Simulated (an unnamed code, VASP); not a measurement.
# Al2O3 (R-3c) in two plane-wave programs

One calculation is typed for both programs; each brings its own data sets. How far apart do they land? The cell is taken from a series of runs on this material, whose earlier steps may have relaxed, scaled, displaced or heated it; both programs get it as it stands.

Program: the unnamed code. Level of theory: plane waves, with VASP 6.6.1 beside it; PBE0 form with 30 % exact exchange. Results are calculated unless marked as measured.

**1. The structure**

It takes space group R-3c (No. 167, trigonal). Conventional cell: a = 4.809 Å, b = 4.809 Å, c = 13.125 Å, α = 90.00°, β = 90.00°, γ = 120.00°. Nearest to Al lie 6 O at 1.88 to 1.99 Å. Nearest to O lie 4 Al at 1.88 to 1.99 Å. Farther neighbours and most contacts between anions are not listed.

**2. The unnamed code: single point, PBE0 form with 30 % exact exchange**

The unnamed code runs on its default PAW (the set named soft_2) files.

A single point takes one fixed geometry, so differences don't come from the geometry; what else differs is listed under the comparison.

input.yaml

```yaml
crystal:
  lattice:
    - [4.80856007, 0.0, 0.0]
    - [-2.404280035, 4.164335175, 0.0]
    - [0.0, 0.0, 13.12487176]
  atoms:
    - { symbol: Al, position: [-3.799628125193e-22, -1.128201553421e-20, 0.6479387068794] }
    - { symbol: Al, position: [0.3333333333333, 0.6666666666667, 0.3146053735461] }
    - { symbol: Al, position: [0.6666666666667, 0.3333333333333, 0.9812720402127] }
    - { symbol: Al, position: [-3.799628125194e-22, -1.128201553421e-20, 0.8520612931206] }
    - { symbol: Al, position: [0.3333333333333, 0.6666666666667, 0.5187279597873] }
    - { symbol: Al, position: [0.6666666666667, 0.3333333333333, 0.1853946264539] }
    - { symbol: Al, position: [-3.799628125193e-22, -1.128201553421e-20, 0.1479387068794] }
    - { symbol: Al, position: [0.3333333333333, 0.6666666666667, 0.8146053735461] }
    - { symbol: Al, position: [0.6666666666667, 0.3333333333333, 0.4812720402127] }
    - { symbol: Al, position: [-3.799628125193e-22, -1.128201553421e-20, 0.3520612931206] }
    - { symbol: Al, position: [0.3333333333333, 0.6666666666667, 0.01872795978728] }
    - { symbol: Al, position: [0.6666666666667, 0.3333333333333, 0.6853946264539] }
    - { symbol: O, position: [0.02754109902737, 0.6666666666667, 0.4166666666667] }
    - { symbol: O, position: [0.3608744323607, 0.3333333333333, 0.08333333333333] }
    - { symbol: O, position: [0.694207765694, -1.128201553421e-20, 0.75] }
    - { symbol: O, position: [0.02754109902737, 0.3608744323607, 0.9166666666667] }
    - { symbol: O, position: [0.3608744323607, 0.02754109902737, 0.5833333333333] }
    - { symbol: O, position: [0.694207765694, 0.694207765694, 0.25] }
    - { symbol: O, position: [0.305792234306, 0.305792234306, 0.75] }
    - { symbol: O, position: [0.6391255676393, 0.9724589009726, 0.4166666666667] }
    - { symbol: O, position: [0.9724589009726, 0.6391255676393, 0.08333333333333] }
    - { symbol: O, position: [-5.551115123126e-17, 0.694207765694, 0.75] }
    - { symbol: O, position: [0.3333333333333, 0.3608744323607, 0.4166666666667] }
    - { symbol: O, position: [0.6666666666667, 0.02754109902737, 0.08333333333333] }
    - { symbol: O, position: [-5.551115123126e-17, 0.305792234306, 0.25] }
    - { symbol: O, position: [0.3333333333333, 0.9724589009726, 0.9166666666667] }
    - { symbol: O, position: [0.6666666666667, 0.6391255676393, 0.5833333333333] }
    - { symbol: O, position: [0.305792234306, -1.128201553421e-20, 0.25] }
    - { symbol: O, position: [0.6391255676393, 0.6666666666667, 0.9166666666667] }
    - { symbol: O, position: [0.9724589009726, 0.3333333333333, 0.5833333333333] }
basis:
  ecutwfc: 420.0
  ecutrho_ratio: 4
  xc_grid: 2
  fft_grid_basis: typed
  precision: f64
kpoints:
  mp_grid: { grid: [2, 2, 1] }
  band_path: { path: [VBM, CBM], npoints: 1 }
hamiltonian:
  xc: { preset: pbe0, exx: 0.3 }
  pseudopotentials: { kind: paw }
scf:
  max_iter: 60
  occupations: { method: fixed }
output:
  forces: true
checkpoint:
  write: "../host.hyb2.run"
  compress: false
  write_wavefunctions: true
  write_every: 100000
```

The run is started by

```sh
> dft run input.yaml --threads 32 --pin off --max-ram 131891MiB --backend cuda --events-out ev --progress --plain --runs-dir out
```

Numbers of over 12 decimals in the logs are rounded to 6 here.

The program printed:

```text
Engine: dft, aarch64-unknown-linux-gnu
Pseudopotentials: kind: paw
Pseudopotential: Al, paw, valence charge 3, recommended cutoff 420 eV (normal), Al.paw
Pseudopotential: O, paw, valence charge 6, recommended cutoff 420 eV (normal), O.paw
Functional definition: unnamed
  parameter a_1 = 0.3
  exchange = (1 - a_1)*pbe_x + a_1*exact_x
  correlation = pbe_c
davidson cushion auto → on  (no smearing: the cushion is to keep the highest requested band from converging to the state above it; pin scf.eigensolver.cushion to override)
device memory: the entry about to start is reckoned to put 3.3 GiB on a device that reports 183.5 GiB free
GPU FFT provider: cuFFT
GPU libraries: cuBLAS 13.8.1, cuFFT 12.4.0, cuSOLVER 12.3.2
Crystal: 30 atoms, lattice volume = 262.818 Å³
Basis set: ecut = 420 eV, 5107 PW (Γ), exchange–correlation on 72×72×180 points (8 copies of the dense FFT grid, shifted against one another)
Bands: 102, of which v1, the nominal top of the filled ones, is band 72 counted from 1 (71 counted from 0)
Symmetry: 36 space group operations
Space group: R-3c (ITA 167), of the structure as read, at distance tolerance 6.4e-5 Å
k-points: 2 of 4
Non-local potential: Al, projectors of the file, l = 0: 2, l = 1: 2, l = 2: 1
Non-local potential: O, projectors of the file, l = 0: 2, l = 1: 2, l = 2: 1
PAW form: soft (Blöchl's): semilocal exchange-correlation on the pseudo side does not see the compensation charge
PAW frozen core: Al, regenerated for the run's functional, and the local potential with it (the file was generated under x = pbe(κ = 0.804, μ = 0.219515), c = pbe(β = 0.066725))
PAW frozen core: O, regenerated for the run's functional, and the local potential with it (the file was generated under x = pbe(κ = 0.804, μ = 0.219515), c = pbe(β = 0.066725))
PAW one-centre angular grid: Al, 110 points (default); XC on 64 Gauss nodes
PAW one-centre angular grid: O, 110 points (default); XC on 64 Gauss nodes
Initial density: superposition of atomic densities (neutral atoms: chi_scale 0, normalization atom), corrected by the library's trained network
Initial wavefunctions: pseudopotential atomic-orbital guess
GPU buffer pool allocated for 116640 grid points (all kernels)
GPU transforms: local potential and band sums: pruned to the plane-wave sphere, on 36×36×90
Functional: x = pbe(κ = 0.804, μ = 0.219515), c = pbe(β = 0.066725), warm-up for x = 0.7 pbe(κ = 0.804, μ = 0.219515) + 0.3 exact, c = pbe(β = 0.066725)
SCF iter   1: F=—  HF=-16708.746567 eV  |Δ(HF+E_count)|=         —  Δρ=1.54e-3  dr2=2.61e-3  Hψ=1544
preconditioner: auto → none  [insulator: Δε(μ)=5.865 eV  Ē_g=17.245 eV  n_scr=64 (ndim 8)  ℏωp=27.5 eV  f_vac=0.000]
SCF iter   2: F=-16708.752687 eV  HF=-16708.751039 eV  |Δ(HF+E_count)|=   4.47e-3  Δρ=7.92e-4  dr2=3.94e-4  Hψ=703
SCF 1 stopped early in 2 iterations: F = -16708.752687 eV  dr2 = 3.94e-4
  greatest PAW one-centre occupation: 0.858 electrons in one spin orbital (limit 2), on the O atom at site 29 (counted from 0), in its partial waves of l = 0
device memory: the entry about to start is reckoned to put 4.1 GiB (of the 4.2 GiB reckoned in all, the device holds 0.1 GiB already) on a device that reports 183.4 GiB free
GPU FFT provider: cuFFT
GPU libraries: cuBLAS 13.8.1, cuFFT 12.4.0, cuSOLVER 12.3.2
Initial density: handed on by an earlier stage of this run
Initial wavefunctions: those handed on with the density
GPU buffer pool allocated for 116640 grid points (all kernels)
GPU transforms: local potential and band sums: pruned to the plane-wave sphere, on 36×36×90
Functional: x = 0.7 pbe(κ = 0.804, μ = 0.219515) + 0.3 exact, c = pbe(β = 0.066725)
Exchange kernel: α = 0.3000, full range, Wigner–Seitz truncation, v(0) = 3503.7252 eV·Å³, q-mesh 2×2×1, nearest image of the exchange supercell L = 9.62 Å, pair-density grid 27×27×72, without the augmentation charges, whose exchange is taken in its separable form by FFT convolution over the k-point mesh (sized by the pseudopotential files, 30×30×90 at the most), smooth part of the exact exchange by density-matrix con
Frozen-core exchange: fock
SCF iter   1: F=—  HF=-16717.960938 eV  |Δ(HF+E_count)|=         —  Δρ=8.52e-3  dr2=1.06e-1  Hψ=1117
preconditioner: auto → none  [insulator: Δε(μ)=8.950 eV  Ē_g=21.246 eV  n_scr=64 (ndim 8)  ℏωp=27.5 eV  f_vac=0.000]
SCF iter   2: F=—  HF=-16717.917309 eV  |Δ(HF+E_count)|=   4.36e-2  Δρ=4.42e-3  dr2=2.84e-2  Hψ=726
SCF iter   3: F=—  HF=-16717.998780 eV  |Δ(HF+E_count)|=   8.15e-2  Δρ=1.91e-3  dr2=1.05e-2  Hψ=675
SCF iter   4: F=—  HF=-16717.995506 eV  |Δ(HF+E_count)|=   3.27e-3  Δρ=5.43e-4  dr2=7.87e-4  Hψ=655
iter 5 solved again at ethr=2.73e-8 eV; its pass at ethr=4.24e-7 eV (dr2=3.93e-5 eV) is discarded
SCF iter   5: F=—  HF=-16717.996637 eV  |Δ(HF+E_count)|=   1.13e-3  Δρ=1.43e-4  dr2=6.10e-5  Hψ=1017
SCF iter   6: F=—  HF=-16717.996755 eV  |Δ(HF+E_count)|=   1.19e-4  Δρ=1.50e-4  dr2=5.35e-5  Hψ=542
SCF iter   7: F=-16717.996739 eV  HF=-16717.996740 eV  |Δ(HF+E_count)|=   1.54e-5  Δρ=2.44e-5  dr2=4.11e-6  Hψ=522
SCF 2 stopped early in 7 iterations: F = -16717.996739 eV  dr2 = 4.11e-6
  Residual-converged pass: ⟨swp⟩=4.0  Hψ=540  notcnv=0  max |occ|·‖R‖ = 6.5e-6 eV (tolerance 6.7e-6 eV)  dr2=4.04e-6  dr2_onsite=1.86e-7  max |Δocc| = 0.0e0
  greatest PAW one-centre occupation: 0.861 electrons in one spin orbital (limit 2), on the O atom at site 29 (counted from 0), in its partial waves of l = 0
hybrid outer 1: dexx = +1.043e-1 eV, tail = 1.57e-4 eV
GPU FFT provider: cuFFT
GPU libraries: cuBLAS 13.8.1, cuFFT 12.4.0, cuSOLVER 12.3.2
GPU buffer pool allocated for 116640 grid points (all kernels)
GPU transforms: local potential and band sums: pruned to the plane-wave sphere, on 36×36×90
Exchange kernel: α = 0.3000, full range, Wigner–Seitz truncation, v(0) = 3503.7252 eV·Å³, q-mesh 2×2×1, nearest image of the exchange supercell L = 9.62 Å, pair-density grid 27×27×72, without the augmentation charges, whose exchange is taken in its separable form by FFT convolution over the k-point mesh (sized by the pseudopotential files, 30×30×90 at the most), smooth part of the exact exchange by density-matrix con
Frozen-core exchange: fock
SCF iter   1: F=—  HF=-16717.997751 eV  |Δ(HF+E_count)|=         —  Δρ=4.72e-5  dr2=1.53e-6  Hψ=525
preconditioner: auto → none  [insulator: Δε(μ)=8.992 eV  Ē_g=21.235 eV  n_scr=64 (ndim 8)  ℏωp=27.5 eV  f_vac=0.000]
SCF iter   2: F=—  HF=-16717.997755 eV  |Δ(HF+E_count)|=   3.58e-6  Δρ=2.20e-5  dr2=4.50e-7  Hψ=820
SCF iter   3: F=—  HF=-16717.997755 eV  |Δ(HF+E_count)|=   5.46e-8  Δρ=9.92e-6  dr2=6.69e-8  Hψ=469
SCF iter   4: F=-16717.997755 eV  HF=-16717.997755 eV  |Δ(HF+E_count)|=   1.56e-7  Δρ=2.13e-6  dr2=4.13e-9  Hψ=723
SCF 3 converged in 4 iterations: F = -16717.997755 eV  dr2 = 4.13e-9
  Residual-converged pass: ⟨swp⟩=2.0  Hψ=390  notcnv=0  max |occ|·‖R‖ = 1.2e-6 eV (tolerance 1.7e-6 eV)  dr2=4.20e-9  dr2_onsite=5.39e-10  max |Δocc| = 0.0e0
  greatest PAW one-centre occupation: 0.861 electrons in one spin orbital (limit 2), on the O atom at site 26 (counted from 0), in its partial waves of l = 0
hybrid outer 2: dexx = +2.806e-6 eV, tail = 7.93e-8 eV, Δε = 2.69e-3 eV (about 6.82e-5 eV left of the loop's levels), ΔF = 4.66e-3 eV/Å (tail 5.29e-4)
device memory: the entry about to start is reckoned to put 2.0 GiB on a device that reports 183.5 GiB free
NSCF: frozen V_eff on 34 k-points
device memory: the entry about to start is reckoned to put 2.0 GiB on a device that reports 183.5 GiB free
NSCF: frozen V_eff on 34 k-points
device memory: the entry about to start is reckoned to put 2.0 GiB on a device that reports 183.5 GiB free
NSCF: frozen V_eff on 34 k-points
device memory: the entry about to start is reckoned to put 1.7 GiB on a device that reports 183.5 GiB free
NSCF: frozen V_eff on 9 k-points
device memory: the entry about to start is reckoned to put 1.6 GiB on a device that reports 183.5 GiB free
NSCF: frozen V_eff on 4 k-points
device memory: the entry about to start is reckoned to put 1.6 GiB on a device that reports 183.5 GiB free
NSCF: frozen V_eff on 4 k-points
device memory: the entry about to start is reckoned to put 1.6 GiB on a device that reports 183.5 GiB free
NSCF: frozen V_eff on 4 k-points
device memory: the entry about to start is reckoned to put 1.6 GiB on a device that reports 183.5 GiB free
NSCF: frozen V_eff on 4 k-points
device memory: the entry about to start is reckoned to put 1.6 GiB on a device that reports 183.5 GiB free
NSCF: frozen V_eff on 2 k-points
hybrid SCF converged: 2 outer / 11 inner (+2 warm-up), last move |dexx| = 2.81e-6 eV, tail = 7.93e-8 eV
Stability not checked: this state was not tested for a lower state beside it, because the functional holds exact exchange (a hybrid, or Hartree-Fock), whose exchange loop this test does not read (fock_operator; see scf.lower_state_search)
Free energy (F): -16717.997755 eV
Frozen-core exchange: fock
Harris-Foulkes:  -16717.997755 eV  (|F-HF|=2.48e-9)
Internal energy: -16717.997755 eV  (E = F + TS)
E sigma→0 (E₀):  -16717.997755 eV
Fermi energy:    5.352003 eV
--- Per-component energies (eV) ---
  E_band       = -222.054718
  E_kinetic    = 3556.738620
  E_local      = -6033.774256  (includes V_loc(G=0)·N_el)
  E_nonlocal   = 942.757494
  E_hartree    = 2245.876198
  E_xc         = -1337.541724
  E_vxc        = -1520.445010  (∫ρ·V_xc dr)
  E_exx        = -561.065068  (= α·E_x^exact, valence–valence)
  E_paw        = -8410.859898  (= ΣΔE_a)
  E_vpaw       = -536.991698  (= ΣTr[D̂ρ^β])
  E_aug_tail   = 0.045002  (compensation charges beyond the density's cutoff)
  E_ewald      = -7118.994031
  E_core_change = -1.180095  (= ΣΔE_core)
  E_smearing   = -0.000000  (= −TS)
  E_closure    = 0.000002  (closes the sum)
  Σ components = -16717.997755   (vs F -16717.997755, Δ=0.00e0)
--- Forces (eV/Å), atoms counted from 1 ---
  atom   1  Al     0.00000000     0.00000000     0.01766093
  atom   2  Al     0.00000000     0.00000000     0.01766093
  atom   3  Al     0.00000000     0.00000000     0.01766093
  atom   4  Al     0.00000000    -0.00000000    -0.01766093
  atom   5  Al     0.00000000    -0.00000000    -0.01766093
  atom   6  Al     0.00000000    -0.00000000    -0.01766093
  [... 24 more lines of this table ...]
  max |Σ_I F_I| component: 9.25e-18 eV/Å
--- Band table (eV) ---
  k-point 0: bands = ["-15.6214", "-15.1432", "-15.1432", "-14.0010", "-14.0010", "-13.2823", "-13.0011", "-13.0011", "-12.9340", "-12.9340", "-12.9340", "-12.9340", "-12.7723", "-12.7723", "-12.7723"
  k-point 1: bands = ["-14.5636", "-14.5636", "-14.4420", "-14.1902", "-14.1902", "-13.7625", "-13.5572", "-13.3685", "-13.2271", "-13.2271", "-13.1562", "-13.1562", "-13.1146", "-12.8519", "-12.8519"
  guard bands above this table: 10 of the run's 102 bands. The solve was not asked for them (output.publish_guard_bands: true or output.eigenvalues: true publishes all)
```

It took 58 s on 1 × NVIDIA GB200 with 32 threads of Arm Neoverse V2, shared host; peak memory 1.8 GiB.

(Continued in part 2 of 2.)

[Lines on the potential files, build, host, timing and source positions are cut from VASP's logs without a mark.]

[Logs are printed without paths, hosts, clocks, repeated set-up lines and the standing remarks that a program may print on its own settings, such as how far it seeks lower states.]

[Hosts, paths, dates, database ids (printed as entryN), source tags and the programs' standing remarks are cut or masked in the printed files.]

[VASP runs that did not converge can be left out without a line of their own.]
